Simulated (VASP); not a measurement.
# AgB2 (P6/mmm) in VASP: further runs

The runs below take AgB2 through single point, with r2SCAN.

Program: VASP 6.6.1. These are calculated values, not measurements. Logs are shortened: lines on timing, memory, paths and dates and some standing lists are left out, and cuts for length are marked.

### 1 The structure

Symmetry: P6/mmm, No. 191, hexagonal system. The conventional cell has a = 3.000 Å, b = 3.000 Å, c = 3.240 Å, α = 90.00°, β = 90.00°, γ = 120.00°. Ag (site symmetry 6/mmm) has 12 B at 2.37 Å as nearest neighbours. Around B (site symmetry -6m2) lie 3 B at 1.73 Å.

### 2 Single point, r2SCAN

The input, INCAR:

```
SYSTEM = AgB2
PREC = Accurate
ENCUT = 280
EDIFF = 1E-6
ISMEAR = 0
SIGMA = 0.05
LREAL = .False.
LASPH = .True.
NELM = 100
ALGO = Normal
ISIF = 2
LWAVE = .False.
LCHARG = .False.
METAGGA = R2SCAN
LMIXTAU = .True.
ADDGRID = .False.
```

The input, KPOINTS:

```
regular mesh
0
Gamma
  3 3 3
  0 0 0
```

The input, POSCAR:

```
AgB2
1.0
    3.0000000000      0.0000000000      0.0000000000
   -1.5000000000      2.5980762114      0.0000000000
    0.0000000000      0.0000000000      3.2400000000
Ag B
1 2
Direct
    0.0000000000      0.0000000000      0.0000000000
    0.6666666667      0.3333333333      0.5000000000
    0.3333333333      0.6666666667      0.5000000000
```

Potentials or basis: VASP PAW PBE potentials, release 64 (Ag, B).

Command:

```bash
cat potpaw_PBE.64/Ag/POTCAR potpaw_PBE.64/B/POTCAR > POTCAR
mpirun -np 1 vasp_std > vasp.out
```

OUTCAR:

```text
SYSTEM = AgB2
   PREC = Accurate
   ENCUT = 280
   EDIFF = 1E-6
   ISMEAR = 0
   LREAL = .False.
   LASPH = .True.
   NELM = 100
   ISIF = 2
   METAGGA = R2SCAN

 Found      6 irreducible k-points:

 Following reciprocal coordinates:
            Coordinates               Weight
  0.000000  0.000000  0.000000      1.000000
  0.333333  0.000000  0.000000      6.000000
  0.333333  0.333333  0.000000      2.000000
  0.000000  0.000000  0.333333      2.000000
  0.333333  0.000000  0.333333     12.000000
  0.333333  0.333333  0.333333      4.000000
   k-points           NKPTS =      6   k-points in BZ     NKDIM =      6   number of bands    NBANDS=     12
   number of dos      NEDOS =    301   number of ions     NIONS =      3
   total plane-waves  NPLWV =   4608
   dimension x,y,z NGX =    16 NGY =   16 NGZ =   18
   dimension x,y,z NGXF=    32 NGYF=   32 NGZF=   36
   ions per type =               1   2
   NGX,Y,Z   is equivalent  to a cutoff of   8.87,  8.87,  9.24 a.u.
   NGXF,Y,Z  is equivalent  to a cutoff of  17.73, 17.73, 18.47 a.u.
 SYSTEM =  AgB2
   PREC   = accura    normal or accurate (medium, high low for compatibility)
   ISTART =      0    job   : 0-new  1-cont  2-samecut
   ICHARG =      2    charge: 1-file 2-atom 10-const
   ISPIN  =      1    spin polarized calculation?
   LNONCOLLINEAR =      F non collinear calculations
   LSORBIT =      F    spin-orbit coupling
   LASPH  =      T    aspherical Exc in radial PAW
   ENCUT  =  280.0 eV  20.58 Ry    4.54 a.u.   4.09  4.09  4.42*2*pi/ulx,y,z
   NELM   =    100;   NELMIN=  2; NELMDL= -5     # of ELM steps
   EDIFF  = 0.1E-05   stopping-criterion for ELM
   LREAL  =      F    real-space projection
   EDIFFG = 0.1E-04   stopping-criterion for IOM
   NSW    =      0    number of steps for IOM
   IBRION =     -1    ionic relax: 0-MD 1-quasi-New 2-CG
   NFREE  =      0    steps in history (QN), initial steepest desc. (CG)
   ISIF   =      2    stress and relaxation
   ISYM   =      2    0-nonsym 1-usesym 2-fastsym
   POTIM  = 0.5000    time-step for ionic-motion
   TEBEG  =    0.0;   TEEND  =   0.0 temperature during run
   PSTRESS=    0.0 pullay stress
   NELECT =      17.0000    total number of electrons
   NUPDOWN=      -1.0000    fix difference up-down
   EMIN   =  10.00;   EMAX   =-10.00  energy-range for DOS
   EFERMI =   0.00;   METHOD = LEGACY
   ISMEAR =     0;   SIGMA  =   0.05  broadening in eV -4-tet -1-fermi 0-gaus
   EFERMI_NEDOS =   21; number of points for ismear=-14 and -15
   IALGO  =     38    algorithm
   IMIX   =      4    mixing-type and parameters
     AMIX     =   0.40;   BMIX     =  1.00
     AMIX_MAG =   1.60;   BMIX_MAG =  1.00
  volume/ion in A,a.u.               =       8.42        56.81
  Fermi-wavevector in a.u.,A,eV,Ry     =   1.434779  2.711340 28.008838  2.058591
  Thomas-Fermi vector in A             =   2.554150
   LORBIT       =      0    0 simple, 1 ext, 2 COOP (PROOUT), +10 PAW based schemes
   METAGGA = R2SCAN    functional components
   LHFCALC =     F    Hartree Fock is set to
   AEXX    =    0.0000 exact exchange contribution
   IVDW    =     0    specifies the selected vdW correction
   LEPSILON=     F    determine dielectric tensor
   LRPA    =     F    only Hartree local field effects (RPA)
 non-spin polarized calculation
 Gauss-broadening in eV      SIGMA  =   0.05
  energy-cutoff  :      280.00
  volume of cell :       25.25
 maximum number of plane-waves:       270
   NGX =  9   NGY =  9   NGZ =  9

 number of electron      16.9999970 magnetization

 Free energy of the ion-electron system (eV)
  ---------------------------------------------------
  ext. energy  EPLUGINS =         0.00000000
  ---------------------------------------------------
  free energy    TOTEN  =       -33.06976350 eV

  energy without entropy =      -33.06722282  energy(sigma->0) =      -33.06849316

 E-fermi :  11.8278     XC(G=0): -14.2278

 val. band max:       10.8668500381   @ k =   0.0000   0.0000   0.3333
 cond. band min:      11.8790413339   @ k =   0.3333   0.0000   0.0000
 fundamental gap:      1.0121912958
 Fermi energy:        11.8278266462

 k-point     1 :       0.0000    0.0000    0.0000
  band No.  band energies     occupation
      1      -4.3952      2.00000
      2       3.3034      2.00000
      3       3.7317      2.00000
      4       3.7317      2.00000
      5       5.3820      2.00000
      6       5.3820      2.00000
      7       7.4494      2.00000
      8      11.8950      0.05759
      9      11.8950      0.05751
     10      16.6885      0.00000
     11      16.6885      0.00000
     12      16.7484      0.00000

 k-point     2 :       0.3333    0.0000    0.0000
  band No.  band energies     occupation
      1      -2.2605      2.00000
      2       2.1115      2.00000
      3       3.3999      2.00000
      4       3.5860      2.00000
      5       5.0298      2.00000
      6       5.1456      2.00000
      7       7.5377      2.00000
      8       8.3533      2.00000
      9      11.8790      0.14746
     10      16.6990      0.00000
     11      17.1728      0.00000
     12      18.0007      0.00000

 k-point     3 :       0.3333    0.3333    0.0000
  band No.  band energies     occupation
      1       0.9984      2.00000
      2       0.9984      2.00000
      3       1.6729      2.00000
      4       3.8429      2.00000
      5       3.8429      2.00000
      6       5.9929      2.00000
      7       5.9930      2.00000
      8       6.7758      2.00000
      9      15.6411      0.00000
     10      15.6411      0.00000
     11      19.5492      0.00000
     12      19.5494      0.00000

 k-point     4 :       0.0000    0.0000    0.3333
  band No.  band energies     occupation
      1      -3.0346      2.00000
      2       1.7689      2.00000
      3       4.1682      2.00000
      4       4.1682      2.00000
      5       4.7970      2.00000
      6       4.7970      2.00000
      7       5.8112      2.00000
      8      10.8668      2.00000
      9      10.8669      2.00000
     10      18.1920      0.00000
     11      19.1648      0.00000
     12      19.1648      0.00000

 k-point     5 :       0.3333    0.0000    0.3333
  band No.  band energies     occupation
      1      -1.5435      2.00000
      2       2.0038      2.00000
      3       3.6115      2.00000
      4       3.6904      2.00000
      5       4.1658      2.00000
      6       5.4330      2.00000
      7       6.6113      2.00000
      8       9.4401      2.00000
      9      10.4076      2.00000
     10      14.7501      0.00000
     11      17.5189      0.00000
     12      22.3781      0.00000

 k-point     6 :       0.3333    0.3333    0.3333
  band No.  band energies     occupation
      1       0.4668      2.00000
      2       0.4668      2.00000
      3       3.2902      2.00000
      4       3.6706      2.00000
      5       3.6707      2.00000
      6       6.3703      2.00000
      7       7.9589      2.00000
      8       7.9589      2.00000
      9      11.9786      0.00002
     10      11.9787      0.00002
     11      15.3759      0.00000
     12      22.7470      0.00000

------------------------ aborting loop because EDIFF is reached ----------------------------------------

  FORCE on cell =-STRESS in cart. coord.  units (eV):
  Direction    XX          YY          ZZ          XY          YZ          ZX
  --------------------------------------------------------------------------------------
  -------------------------------------------------------------------------------------
  Total        6.0973499      6.0973499     11.6231090      0.0000000     -0.0000000      0.0000000
  in kB      386.8419339    386.8419339    737.4197109      0.0000000     -0.0000000      0.0000000
  external PRESSURE =     503.7011929 kB  Pullay stress =       0.0000000 kB

 VOLUME and BASIS-vectors are now :
 -----------------------------------------------------------------------------
  energy-cutoff  :      280.00
  volume of cell :       25.25
      direct lattice vectors                 reciprocal lattice vectors
     3.000000000  0.000000000  0.000000000     0.333333333  0.192450090  0.000000000
    -1.500000000  2.598076211  0.000000000     0.000000000  0.384900179  0.000000000
     0.000000000  0.000000000  3.240000000     0.000000000  0.000000000  0.308641975

 POSITION                                       TOTAL-FORCE (eV/Angst)
 -----------------------------------------------------------------------------------
      0.00000      0.00000      0.00000        -0.000000      0.000000      0.000000
      1.50000      0.86603      1.62000         0.000000      0.000000     -0.000000
     -0.00000      1.73205      1.62000        -0.000000      0.000000      0.000000
 -----------------------------------------------------------------------------------
    total drift:                                0.000000     -0.000000     -0.000000

  FREE ENERGIE OF THE ION-ELECTRON SYSTEM (eV)
  ---------------------------------------------------
  free  energy   TOTEN  =       -33.0697634953 eV

  energy  without entropy=      -33.0672228225  energy(sigma->0) =      -33.06849316
```

Wall time 5.6 s (1 thread of Intel Xeon 6975P-C (Granite Rapids), shared host); peak memory 0.11 GiB.

The run converged, but a check on its numbers failed (symmetry, net force, bounds or a known fault of this set-up), so they aren't taken as properties of the crystal.

Caveat: the k mesh is coarse (spacing up to 0.81 Å⁻¹), so the values aren't converged; the cutoff lies under the usual one of these potentials, so the numbers hold a large basis-set error; the pressure on the cell as given is tens of GPa; the PAW data sets were made with another functional, which shifts forces and pressure a little.

(Continued in part 2 of 2.)
